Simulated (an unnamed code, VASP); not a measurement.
# Cross-check of CaSb2 between VASP and the unnamed code, part 2 of 2

One calculation is typed for both programs; each brings its own data sets and cutoff. How far apart do they land?

VASP 6.6.1 and the unnamed code.

So far: The starting structure; VASP: relaxation of cell and atoms, r2SCAN.

## (3) the unnamed code: relaxation of cell and atoms, r2SCAN

Level of this step: the unnamed code beside VASP: Kohn-Sham DFT, plane waves, r2SCAN (unnamed code).

The unnamed code runs on its default PAW (the set named soft_2) files.

The same cell, functional, mesh and smearing now go to the unnamed code, which takes its cutoff from its data sets.

Input file input.yaml:

```yaml
crystal:
  lattice:
    - [4.6967320623, 0.0, 0.0]
    - [0.0, 4.27080391, 0.0]
    - [-2.0292980619, 0.0, 8.7693030101]
  atoms:
    - { symbol: Ca, position: [0.40928765, 0.25, 0.28778246] }
    - { symbol: Ca, position: [0.59071235, 0.75, 0.71221754] }
    - { symbol: Sb, position: [0.80039167, 0.25, 0.01947314] }
    - { symbol: Sb, position: [0.19960833, 0.75, 0.98052686] }
    - { symbol: Sb, position: [0.0499896, 0.25, 0.61697171] }
    - { symbol: Sb, position: [0.9500104, 0.75, 0.38302829] }
hamiltonian:
  xc: r2scan
  pseudopotentials: { kind: paw }
kpoints:
  mp_grid: { grid: [6, 6, 3] }
scf:
  occupations: { method: fermi_dirac, width: 0.05 }
relax:
  f_tol: 0.01
  max_steps: 60
  cell: { stress_tol: 0.05 }
output:
  forces: true
  stress: true
```

The run is started by

```sh
> dft run input.yaml --threads 4 --pin off --max-ram 9216MiB --backend cpu --events-out ev --progress --plain --runs-dir out
```

Numbers of over 12 decimals in the logs are rounded to 6 here.

What it wrote:

```text
Engine: dft, aarch64-unknown-linux-gnu
Pseudopotentials: kind: paw
Pseudopotential: Ca, paw, valence charge 10, recommended cutoff 500 eV (meta_gga), Ca.paw
Pseudopotential: Sb, paw, valence charge 15, recommended cutoff 500 eV (meta_gga), Sb.paw
Functional definition: r2SCAN
  parameter k0 = 0.174
  parameter k1 = 0.065
  parameter a1 = 4.9479
  exchange = r2scan_x(k0 = k0, k1 = k1, a1 = a1)
  correlation = r2scan_c
Crystal: 6 atoms, lattice volume = 175.902 Å³
Basis set: ecut = 500 eV, 4491 PW (Γ), exchange–correlation on 144×128×288 points (64 copies of the dense FFT grid, shifted against one another)
Bands: 48, of which v1, the nominal top of the filled ones, is band 40 counted from 1 (39 counted from 0)
Symmetry: 4 space group operations
Space group: P21/m (ITA 11), of the structure as read, at distance tolerance 5.6e-5 Å
k-points: 40 of 108
Non-local potential: Ca, projectors of the file, l = 0: 3, l = 1: 2, l = 2: 2
Non-local potential: Sb, projectors of the file, l = 0: 2, l = 1: 2, l = 2: 2, l = 3: 2
PAW form: soft (Blöchl's): semilocal exchange-correlation on the pseudo side does not see the compensation charge
PAW frozen core: Ca, regenerated for the run's functional (the file was generated under x = pbe(κ = 0.804, μ = 0.219515), c = pbe(β = 0.066725))
PAW frozen core: Sb, regenerated for the run's functional (the file was generated under x = pbe(κ = 0.804, μ = 0.219515), c = pbe(β = 0.066725))
PAW one-centre angular grid: Ca, 302 points (default); XC on 160 Gauss nodes
PAW one-centre angular grid: Sb, 590 points (default); XC on 160 Gauss nodes
Initial density: superposition of atomic densities (neutral atoms: chi_scale 0, normalization atom), corrected by the library's trained network
Initial wavefunctions: pseudopotential atomic-orbital guess
Functional: x = r2scan, c = r2scan; τ floored in thin density (d = 2e-4 eV/Å³)
SCF iter   1: F=—  HF=-29644.060139 eV  |F-HF|=—  |Δ(HF+E_count)|=         —  Δρ=5.88e-3  dr2=7.00e-2  dr2_τ=9.14e-3  ethr=1.77e-3  ⟨swp⟩=12.8  Hψ=9875  notcnv=0  defer=5
preconditioner: auto → Kerker (q_TF=auto, 2.393 Å⁻¹)  [metal: Δε(μ)=0.075 eV  Ē_g=7.454 eV  σ=0.050 eV  W_gap=0.32  n_scr=44 (ndim 8)  ℏωp=13.7 eV  f_vac=0.000  D(μ)=0.95/eV (n_scr^D=2)]
SCF iter   2: F=—  HF=-29644.185815 eV  |F-HF|=—  |Δ(HF+E_count)|=   1.26e-1  Δρ=3.73e-3  dr2=3.66e-2  dr2_τ=2.83e-4  ethr=8.76e-5  ⟨swp⟩=3.0  Hψ=3347  notcnv=0  defer=56
SCF iter   3: F=—  HF=-29644.180610 eV  |F-HF|=—  |Δ(HF+E_count)|=   5.20e-3  Δρ=7.23e-4  dr2=1.88e-3  dr2_τ=1.56e-4  ethr=4.58e-5  ⟨swp⟩=3.1  Hψ=2979  notcnv=0  defer=56
SCF iter   4: F=—  HF=-29644.181062 eV  |F-HF|=—  |Δ(HF+E_count)|=   4.51e-4  Δρ=2.60e-4  dr2=2.85e-4  dr2_τ=5.80e-6  ethr=2.36e-6  ⟨swp⟩=2.0  Hψ=2341  notcnv=0  defer=56
SCF iter   5: F=—  HF=-29644.181077 eV  |F-HF|=—  |Δ(HF+E_count)|=   1.48e-5  Δρ=7.27e-5  dr2=4.31e-5  dr2_τ=3.40e-7  ethr=3.57e-7  ⟨swp⟩=2.5  Hψ=2991  notcnv=0  defer=56
SCF iter   6: F=—  HF=-29644.181177 eV  |F-HF|=—  |Δ(HF+E_count)|=   1.01e-4  Δρ=3.59e-5  dr2=9.65e-6  dr2_τ=6.93e-8  ethr=5.38e-8  ⟨swp⟩=2.0  Hψ=2397  notcnv=0  defer=56
SCF iter   7: F=—  HF=-29644.181178 eV  |F-HF|=—  |Δ(HF+E_count)|=   2.85e-7  Δρ=1.22e-5  dr2=9.91e-7  dr2_τ=1.90e-8  ethr=1.21e-8  ⟨swp⟩=2.0  Hψ=2217  notcnv=0  defer=56
SCF iter   8: F=-29644.181178 eV  HF=-29644.181178 eV  |F-HF|=6.18e-9  |Δ(HF+E_count)|=   2.08e-9  Δρ=5.32e-6  dr2=9.23e-8  dr2_τ=2.14e-9  ethr=1.25e-10  ⟨swp⟩=3.7  Hψ=6936  notcnv=0
SCF 1 converged in 8 iterations: F = -29644.181178 eV  dr2 = 9.23e-8
  greatest PAW one-centre occupation: 0.994 electrons in one spin orbital (limit 2), on the Ca atom at site 1 (counted from 0), in its partial waves of l = 0
relax step   1: F+E_penalty+E_count = -29644.18117778 eV  Δ(F+E_penalty+E_count) = +0.000e0 eV  max|allowed force component| = 9.750e-2 eV/Å  Δτ_max = 0.0000 Å  P = -0.276 GPa  Ω = 175.902 Å³  (8 SCF iters, dr2 threshold 1.00e-7 eV, accepted)
[...]
relax step   2: F+E_penalty+E_count = -29644.18714277 eV  Δ(F+E_penalty+E_count) = -5.965e-3 eV  max|allowed force component| = 6.988e-2 eV/Å  Δτ_max = 0.0223 Å  P = +0.032 GPa  Ω = 174.606 Å³  energy of the carried Pulay correction = +9.258e-5 eV  (6 SCF iters, dr2 threshold 5.94e-7 eV, accepted)
[...]
relax step   3: F+E_penalty+E_count = -29644.19020300 eV  Δ(F+E_penalty+E_count) = -3.060e-3 eV  max|allowed force component| = 3.894e-2 eV/Å  Δτ_max = 0.0314 Å  P = +0.147 GPa  Ω = 173.775 Å³  energy of the carried Pulay correction = +1.524e-4 eV  (6 SCF iters, dr2 threshold 3.05e-7 eV, accepted)
[...]
relax step   4: F+E_penalty+E_count = -29644.19103173 eV  Δ(F+E_penalty+E_count) = -8.287e-4 eV  max|allowed force component| = 7.539e-3 eV/Å  Δτ_max = 0.0103 Å  P = +0.015 GPa  Ω = 174.029 Å³  energy of the carried Pulay correction = +1.341e-4 eV  (6 SCF iters, dr2 threshold 1.58e-7 eV, accepted)
[...]
relax step   5: F+E_penalty+E_count = -29644.19108493 eV  Δ(F+E_penalty+E_count) = -5.319e-5 eV  max|allowed force component| = 2.204e-3 eV/Å  Δτ_max = 0.0018 Å  P = -0.009 GPa  Ω = 174.184 Å³  energy of the carried Pulay correction = +1.229e-4 eV  (6 SCF iters, dr2 threshold 8.33e-9 eV, accepted)
[...]
relax step   6: F+E_penalty+E_count = -29644.19097820 eV  Δ(F+E_penalty+E_count) = +1.067e-4 eV  max|allowed force component| = 2.205e-3 eV/Å  Δτ_max = 0.0000 Å  P = -0.010 GPa  Ω = 174.184 Å³  stress off target by 2.75e-2 GPa  SCF on the basis re-selected at this cell (its energy is not comparable with the rows above)  (4 SCF iters)
basis re-selected at this cell: Δ(F+E_penalty+E_count) = +1.067e-4 eV, ΔP = -0.001 GPa vs the last step (what re-selecting the basis moved, of the pressure what is left beyond the Pulay correction that the steps carried, after the strain that the cell walked since its last selection, with what the two solves' SCF thresholds leave and, on support functions, any second-order correction that the steps lacked; it is no m [...]
SCF converged after 4 iterations
Free energy (F): -29644.190978 eV
Harris-Foulkes:  -29644.190978 eV  (|F-HF|=2.55e-11)
Internal energy: -29644.185192 eV  (E = F + TS)
E sigma→0 (E₀):  -29644.188085 eV
Entropy (-TS):   -0.005786 eV (-0.964 meV/atom)
Fermi energy:    9.634623 eV
--- Per-component energies (eV) ---
  E_band       = -996.731795
  E_kinetic    = 1382.649781
  E_local      = -7881.407905  (includes V_loc(G=0)·N_el)
  E_nonlocal   = 1579.227042
  E_hartree    = 3412.422056
  E_xc         = -783.719285
  E_vxc        = -799.763954  (∫ρ·V_xc dr)
  E_paw        = -20137.142730  (= ΣΔE_a)
  E_vpaw       = -2153.230683  (= ΣTr[D̂ρ^β])
  E_aug_tail   = -0.000011  (compensation charges beyond the density's cutoff)
  E_vtau       = 50.949577  (kinetic-family band-sum trace: ∫τ·v_τ [+ j·A + Jᵃ·Aᵃ] dr)
  E_ewald      = -7217.796956
  E_core_change = 1.582817  (= ΣΔE_core)
  E_smearing   = -0.005786  (= −TS)
  E_closure    = -0.000000  (closes the sum)
  Σ components = -29644.190978   (vs F -29644.190978, Δ=0.00e0)
--- Forces (eV/Å), atoms counted from 1 ---
  atom   1  Ca     0.00191580    -0.00000000    -0.00127870
  atom   2  Ca    -0.00191580     0.00000000     0.00127870
  atom   3  Sb     0.00074950    -0.00000000     0.00020368
  atom   4  Sb    -0.00074950     0.00000000    -0.00020368
  atom   5  Sb    -0.00220466     0.00000000     0.00108449
  atom   6  Sb     0.00220466    -0.00000000    -0.00108449
  max |Σ_I F_I| component: 4.34e-19 eV/Å
--- Stress (GPa, compression-positive) ---
       -0.000168      -0.000000      -0.019951
       -0.000000      -0.016654      -0.000000
       -0.019951      -0.000000      -0.012896
  P = ⅓ Tr σ = -0.0099 GPa (-0.099 kbar)
--- Relaxed structure (5 steps of the walk, 5 accepted, 1 SCFs on fresh bases) ---
  F+E_penalty+E_count = -29644.19097820 eV   max|allowed force component| = 2.205e-3 eV/Å   (the final SCF, on the basis selected at the relaxed cell)
  cell:  # Å, volume = 174.1841 Å³
    - [4.674752, 9.81805300347675e-18, -0.029478]
    - [8.927692403918408e-18, 4.229540, -6.5949672810376416e-18]
    - [-2.074839, -1.778358756855811e-17, 8.822696]
  atoms:
    - { symbol: Ca, position: [0.405304, 0.250000, 0.285737] }
    - { symbol: Ca, position: [0.594696, 0.750000, 0.714263] }
    - { symbol: Sb, position: [0.788510, 0.250000, 0.016086] }
    - { symbol: Sb, position: [0.211490, 0.750000, 0.983914] }
    - { symbol: Sb, position: [0.050526, 0.250000, 0.615504] }
    - { symbol: Sb, position: [0.949474, 0.750000, 0.384496] }
```

It took 57 s on 4 threads of Arm Neoverse V1, shared host; peak memory 1.1 GiB; 3.7 min of CPU time.

## (4) Comparison

Known differences besides the PAW data sets themselves: VASP keeps PBE cores, the unnamed code makes them for the functional; both relaxations stop at a tolerance, which leaves soft axes loose, and VASP keeps its plane-wave basis; the data sets hold 80 valence electrons in the unnamed code (default PAW (the set named soft_2) files) and 40 in VASP; the cutoff is 500 eV in the unnamed code and 520 eV in VASP; the unnamed code adds a Pulay correction to the stress that steers its cell, VASP none. Total energies have different zeros and are not compared.

Compared:

| quantity | unnamed code | VASP | difference |
| --- | --- | --- | --- |
| volume (Å³) | 174.18 | 174.56 | -0.21 % |
| edge a after relaxation, in the typed setting (Å) | 4.675 | 4.678 | -0.07 % |
| edge b after relaxation, in the typed setting (Å) | 4.229 | 4.237 | -0.17 % |
| edge c after relaxation, in the typed setting (Å) | 9.063 | 9.077 | -0.15 % |

The walks stopped with -0.01 GPa left in the unnamed code and -0.02 GPa in VASP; each walk ends within a tolerance, so the volume difference is uncertain by about these residues over the bulk modulus, most in soft cells.

## (5) Summary of results

| Item | Value |
| --- | --- |
| difference in volume (relaxation of cell and atoms, r2SCAN) | -0.21 % |

**Reading.** The difference in volume is -0.21 % (relaxation of cell and atoms, r2SCAN), within the 1.2 % picked in this series as the mark of a large difference, as far as the stopping tolerances let one tell. How closely two codes agree says nothing of how well the functional describes the real material.

[Lines on the potential files, build, host, timing and source positions are cut from VASP's logs without a mark.]

[Logs are printed without paths, hosts, clocks, repeated set-up lines and the standing remarks that a program may print on its own settings, such as how far it seeks lower states.]

[Hosts, paths, dates, database ids (printed as entryN), source tags and the programs' standing remarks are cut or masked in the printed files.]
